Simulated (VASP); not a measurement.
# Lattice of SbPd, functional by functional, part 2 of 2

How much does the relaxed cell of SbPd depend on the functional? The starting structure is a measured crystal structure from the Crystallography Open Database. The first relaxation on each setting starts from this cell expanded by 3 % in volume.

VASP 6.6.1.

Results so far: PBEsol 20.12 Å³ an atom; LDA 19.69 Å³ an atom; PBE 21.07 Å³ an atom.

**5. Relaxation with PBEsol + D3(BJ)**

Level of this step: PBEsol with D3(BJ); plane waves and PAW (Sb, Pd) (VASP).

D3 with Becke-Johnson damping keeps a finite attraction at short range. This run starts from the cell of an earlier relaxation, which isn't shown; the restart sets up the plane waves anew.

INCAR

```
SYSTEM = SbPd
PREC = Accurate
ENCUT = 450
EDIFF = 1E-06
NELM = 100
ISMEAR = 1
SIGMA = 0.15
LREAL = .FALSE.
ALGO = Normal
GGA = PS
IVDW = 12
NBANDS = 21
LASPH = .TRUE.
LORBIT = 11
LWAVE = .FALSE.
LCHARG = .FALSE.
KPAR = 8
IBRION = 2
NSW = 50
ISIF = 3
EDIFFG = -0.006
```

POSCAR

```
SbPd
1.0
    4.0335268435      0.0000000000      0.0000000000
   -2.0167634217      3.4931367133      0.0000000000
    0.0000000000      0.0000000000      5.5087343222
Sb Pd
2 2
Direct
    0.6666666667      0.3333333333      0.7500000000
    0.3333333333      0.6666666667      0.2500000000
    0.0000000000      0.0000000000      0.5000000000
    0.0000000000      0.0000000000      0.0000000000
```

KPOINTS

```
Automatic mesh
0
Gamma
12 12 6
0 0 0
```

Potentials, in the order of the species: Sb and Pd (PBE family, release 64).

Command:

```bash
> mpirun -np 8 vasp_std
```

Log:

```text
[banner, memory and clock lines left out]
running    8 mpi-ranks, on    1 nodes
[...]
[... a notice as in an earlier step ...]

 [... a notice as in an earlier step ...]

 LDA part: xc-table for (Slater+PW92), standard interpolation
 POSCAR, INCAR and KPOINTS ok, starting setup
[...]
entering main loop
       N       E                     dE             d eps       ncg     rms          rms(c)
DAV:   1     0.157559757656E+03    0.15756E+03   -0.11656E+04  3192   0.112E+03
DAV:   2    -0.170968816318E+02   -0.17466E+03   -0.16598E+03  3597   0.246E+02
DAV:   3    -0.232811386839E+02   -0.61843E+01   -0.60637E+01  3784   0.499E+01
DAV:   4    -0.233582776702E+02   -0.77139E-01   -0.76962E-01  3567   0.588E+00
[...]
DAV:  10    -0.228554521923E+02    0.18736E-03   -0.91457E-04  3417   0.201E-01    0.317E-02
DAV:  11    -0.228554427959E+02    0.93964E-05   -0.57027E-05  3728   0.682E-02    0.164E-02
DAV:  12    -0.228554437524E+02   -0.95645E-06   -0.39124E-06  3467   0.143E-02
   1 F= -.25189909E+02 E0= -.25190304E+02  d E =-.251899E+02
[...]
reached required accuracy - stopping structural energy minimisation
```

Wall time 6.2 s (8 MPI ranks of Intel Xeon 6975P-C (Granite Rapids), shared host); peak memory 2 GiB.

From OUTCAR (step 5):

```text
 Edisp (eV)   -2.33446

  Total       0.01339     0.01339     0.01554     0.00000    -0.00000    -0.00000
  in kB       0.27631     0.27631     0.32070     0.00000    -0.00000    -0.00000
  external pressure =        0.29 kB  Pullay stress =        0.00 kB

 POSITION                                       TOTAL-FORCE (eV/Angst)
 -----------------------------------------------------------------------------------
      2.01676      1.16438      4.13155        -0.000000     -0.000000      0.000000
     -0.00000      2.32876      1.37718         0.000000      0.000000      0.000000
      0.00000      0.00000      2.75437         0.000000      0.000000      0.000000
      0.00000      0.00000      0.00000         0.000000      0.000000      0.000000
 -----------------------------------------------------------------------------------
    total drift:                                0.000000     -0.000000      0.000000

  FREE ENERGIE OF THE ION-ELECTRON SYSTEM (eV)
  ---------------------------------------------------
  free  energy   TOTEN  =       -25.1899086442 eV

  energy  without entropy=      -25.1910955982  energy(sigma->0) =      -25.19030430

[... 2 parts as in an earlier step ...]

[... 2 further parts left out ...]
[key lines of the parts left out:]
E-fermi :  10.0490
```

With PBEsol + D3(BJ) the relaxed cell holds 19.404 Å³ an atom, -3.48 % against the measured cell, with a = 4.034 Å and c = 5.509 Å. That is -3.56 % from PBEsol.

**6. Relaxation with r2SCAN**

r2SCAN adds the kinetic-energy density, costs more than a GGA and is run with LASPH.

Edit INCAR of step 5 so:

```diff
@@ -9,6 +9,5 @@
 ALGO = Normal
-GGA = PS
-IVDW = 12
+METAGGA = R2SCAN
+LASPH = .TRUE.
 NBANDS = 21
-LASPH = .TRUE.
 LORBIT = 11
```

POSCAR

```
SbPd
1.0
    4.1156521292      0.0000000000      0.0000000000
   -2.0578260646      3.5642592970      0.0000000000
    0.0000000000      0.0000000000      5.6463600360
Sb Pd
2 2
Direct
    0.6666666667      0.3333333333      0.7500000000
    0.3333333333      0.6666666667      0.2500000000
    0.0000000000      0.0000000000      0.5000000000
    0.0000000000      0.0000000000      0.0000000000
```

KPOINTS is that of step 5.

Command:

```bash
> mpirun -np 8 vasp_std
```

Log:

```text
[banner, memory and clock lines left out]
running    8 mpi-ranks, on    1 nodes
[...]
[... a notice as in an earlier step ...]

 [... a notice as in an earlier step ...]

 LDA part: xc-table for (None), standard interpolation
 POSCAR, INCAR and KPOINTS ok, starting setup
[...]
entering main loop
       N       E                     dE             d eps       ncg     rms          rms(c)
DAV:   1     0.772411318449E+02    0.77241E+02   -0.11913E+04  3192   0.115E+03
DAV:   2    -0.996400017587E+02   -0.17688E+03   -0.16765E+03  3601   0.250E+02
DAV:   3    -0.106100517332E+03   -0.64605E+01   -0.63307E+01  3759   0.513E+01
DAV:   4    -0.106187614638E+03   -0.87097E-01   -0.87033E-01  3672   0.624E+00
[...]
DAV:  12    -0.990547036581E+02    0.73723E-04   -0.19853E-04  3427   0.148E-01    0.140E-02
DAV:  13    -0.990547011973E+02    0.24608E-05   -0.18239E-05  3592   0.272E-02    0.399E-03
DAV:  14    -0.990547012140E+02   -0.16684E-07   -0.40205E-07  1891   0.553E-03
   1 F= -.99054701E+02 E0= -.99054623E+02  d E =-.990547E+02
[... from here on, the cycles between the ionic steps are left out ...]
   2 F= -.99054588E+02 E0= -.99054636E+02  d E =0.112967E-03
   3 F= -.99055584E+02 E0= -.99055569E+02  d E =-.882576E-03
   4 F= -.99055574E+02 E0= -.99055554E+02  d E =-.873188E-03
   5 F= -.99055581E+02 E0= -.99055564E+02  d E =-.879578E-03
   6 F= -.99055583E+02 E0= -.99055568E+02  d E =-.881922E-03
   7 F= -.99055639E+02 E0= -.99055597E+02  d E =-.556124E-04
   8 F= -.99055651E+02 E0= -.99055586E+02  d E =-.676435E-04
[...]
reached required accuracy - stopping structural energy minimisation
```

It took 90 s on 8 MPI ranks; peak memory 2.1 GiB; 12 min of CPU time.

From OUTCAR (step 6):

```text
  Total        0.0007243      0.0007243     -0.0028157     -0.0000000     -0.0000000     -0.0000000
  in kB        0.0140815      0.0140815     -0.0547391     -0.0000000     -0.0000000     -0.0000000
  external PRESSURE =      -0.0088587 kB  Pullay stress =       0.0000000 kB

 POSITION                                       TOTAL-FORCE (eV/Angst)
 -----------------------------------------------------------------------------------
      2.05233      1.18491      4.23613         0.000000      0.000000      0.000000
     -0.00000      2.36982      1.41204         0.000000     -0.000000      0.000000
     -0.00000      0.00000      2.82409        -0.000000     -0.000000      0.000000
     -0.00000      0.00000      0.00000        -0.000000     -0.000000      0.000000
 -----------------------------------------------------------------------------------
    total drift:                               -0.000000      0.000000      0.000000

  FREE ENERGIE OF THE ION-ELECTRON SYSTEM (eV)
  ---------------------------------------------------
  free  energy   TOTEN  =       -99.0556507792 eV

  energy  without entropy=      -99.0554561577  energy(sigma->0) =      -99.05558591

[... 2 parts as in an earlier step ...]

[... 2 further parts left out ...]
[key lines of the parts left out:]
E-fermi :   9.1941
```

With r2SCAN the relaxed cell holds 20.603 Å³ an atom, +2.48 % against the measured cell, with a = 4.105 Å and c = 5.648 Å. That is +2.40 % from PBEsol.

**7. Relaxation with r2SCAN + rVV10**

rVV10 adds a nonlocal correlation energy for dispersion.

Edit INCAR of step 6 so:

```diff
@@ -10,2 +10,6 @@
 METAGGA = R2SCAN
+LUSE_VDW = .TRUE.
+IVDW_NL = 2
+BPARAM = 11.95
+CPARAM = 0.0093
 LASPH = .TRUE.
```

POSCAR is that of step 6.

KPOINTS is that of step 6.

Command:

```bash
> mpirun -np 8 vasp_std
```

Log:

```text
[banner, memory and clock lines left out]
running    8 mpi-ranks, on    1 nodes
[...]
[... a notice as in an earlier step ...]

|                                                                             |
|               ----> ADVICE to this user running VASP <----                  |
|                                                                             |
|     You have switched on vdW-DFT.                                           |
|     This routine was written and supplied by Jiri Klimes. We recommend      |
|     that you carefully read and cite the following publications:            |
|       J. Klimes, D.R. Bowler, A. Michelides                                 |
|          J. Phys.: Cond Matt. 22 022201 (2010)                              |
|       J. Klimes, D.R. Bowler, A. Michelides                                 |
|          Phys. Rev. B. 83, 195131 (2011)                                    |
|     and references therein.                                                 |
[...]
Total rVV10 correction in eV:      0.8549218    46.6457709
Total rVV10 correction in eV:      0.8549218    46.6457709
Total rVV10 correction in eV:      0.8549218    46.6457709
Total rVV10 correction in eV:      0.8549218    46.6457709
Total rVV10 correction in eV:      0.8549218    46.6457709
Total rVV10 correction in eV:      0.8549218    46.6457709
Total rVV10 correction in eV:      0.8549218    46.6457709
Total rVV10 correction in eV:      0.8549218    46.6457709
Total rVV10 correction in eV:      0.8549218    46.6457709
Total rVV10 correction in eV:      0.8549218    46.6457709
Total rVV10 correction in eV:      0.8549218    46.6457709
Total rVV10 correction in eV:      0.8549218    46.6457709
   1 F= -.98198913E+02 E0= -.98198869E+02  d E =-.981989E+02
[... from here on, the cycles between the ionic steps are left out ...]
   2 F= -.98195876E+02 E0= -.98196207E+02  d E =0.303690E-02
   3 F= -.98205681E+02 E0= -.98205838E+02  d E =-.676804E-02
   4 F= -.98205679E+02 E0= -.98205832E+02  d E =-.676584E-02
   5 F= -.98205706E+02 E0= -.98205842E+02  d E =-.273145E-04
 trial-energy change:   -0.000027  1 .order   -0.000028   -0.000038   -0.000018
 step:   1.7246(harm=  1.7246)  dis= 0.00000  next Energy=   -98.205715 (dE=-0.364E-04)
 reached required accuracy - stopping structural energy minimisation
```

It took 2.8 min on 8 MPI ranks; peak memory 3.1 GiB.

From OUTCAR (step 7):

```text
  Total       -0.0219484     -0.0219484      0.0137205      0.0000000     -0.0000000      0.0000000
  in kB       -0.4307852     -0.4307852      0.2692942      0.0000000     -0.0000000      0.0000000
  external PRESSURE =      -0.1974254 kB  Pullay stress =       0.0000000 kB

 POSITION                                       TOTAL-FORCE (eV/Angst)
 -----------------------------------------------------------------------------------
      2.04687      1.18176      4.21833         0.000000     -0.000000      0.000000
     -0.00000      2.36353      1.40611        -0.000000      0.000000      0.000000
      4.09375      0.00000      2.81222         0.000000     -0.000000      0.000000
     -0.00000      0.00000      5.62445        -0.000000     -0.000000      0.000000
 -----------------------------------------------------------------------------------
    total drift:                               -0.000000      0.000000      0.000000

  FREE ENERGIE OF THE ION-ELECTRON SYSTEM (eV)
  ---------------------------------------------------
  free  energy   TOTEN  =       -98.2057063714 eV

  energy  without entropy=      -98.2061119058  energy(sigma->0) =      -98.20584155

[... 2 parts as in an earlier step ...]

[... 2 further parts left out ...]
[key lines of the parts left out:]
E-fermi :   9.3286
```

With r2SCAN + rVV10 the relaxed cell holds 20.408 Å³ an atom, +1.51 % against the measured cell, with a = 4.094 Å and c = 5.624 Å. That is +1.43 % from PBEsol.

**8. Comparison**

```tsv
level	volume (Å³/atom)	against the measured cell (%)	a (Å)	c (Å)	pressure left (GPa)	core minutes
PBEsol	20.12	0.08	4.0824	5.5759	0.01	6.21
LDA	19.688	-2.07	4.0541	5.5326	0.03	3.6
PBE	21.069	4.8	4.1364	5.6875	0.02	5.12
PBEsol + D3(BJ)	19.404	-3.48	4.0335	5.5087	0.03	4.16
r2SCAN	20.603	2.48	4.1047	5.6482	0.0	12.0
r2SCAN + rVV10	20.408	1.51	4.0937	5.6244	-0.02	22.0
```

Core minutes are wall time times ranks, summed over the relaxations behind a row (those for a bulk modulus apart), on shared hosts.

**9. What came out**

```yaml
volume_pbesol: 20.12 Å³/atom
volume_lda: 19.69 Å³/atom
volume_pbe: 21.07 Å³/atom
volume_pbesol_d3_bj: 19.40 Å³/atom
volume_r2scan: 20.60 Å³/atom
volume_r2scan_rvv10: 20.41 Å³/atom
```

Across 6 levels the volume of SbPd spans 8.6 %, from 19.40 Å³ an atom (PBEsol + D3(BJ)) to 21.07 Å³ (PBE). Against the measured volume of the starting structure, PBEsol comes nearest (+0.1 %) and PBE lies farthest (+4.8 %). The measured cell holds zero-point expansion and, unless it was taken cold, thermal expansion, which the runs lack, so small differences decide nothing. Adding D3(BJ) to PBEsol changes the volume by -3.6 %. Adding rVV10 to r2SCAN changes the volume by -0.9 %. All runs keep the symmetry of the start, so they can't find a distortion of lower symmetry. Further runs on this material are not shown.

[Lines on the potential files, build, host, timing and source positions are cut from VASP's logs without a mark.]

[Logs are printed without paths, hosts, clocks, repeated set-up lines and the standing remarks that a program may print on its own settings, such as how far it seeks lower states.]

[Hosts, paths, dates, database ids (printed as entryN), source tags and the programs' standing remarks are cut or masked in the printed files.]
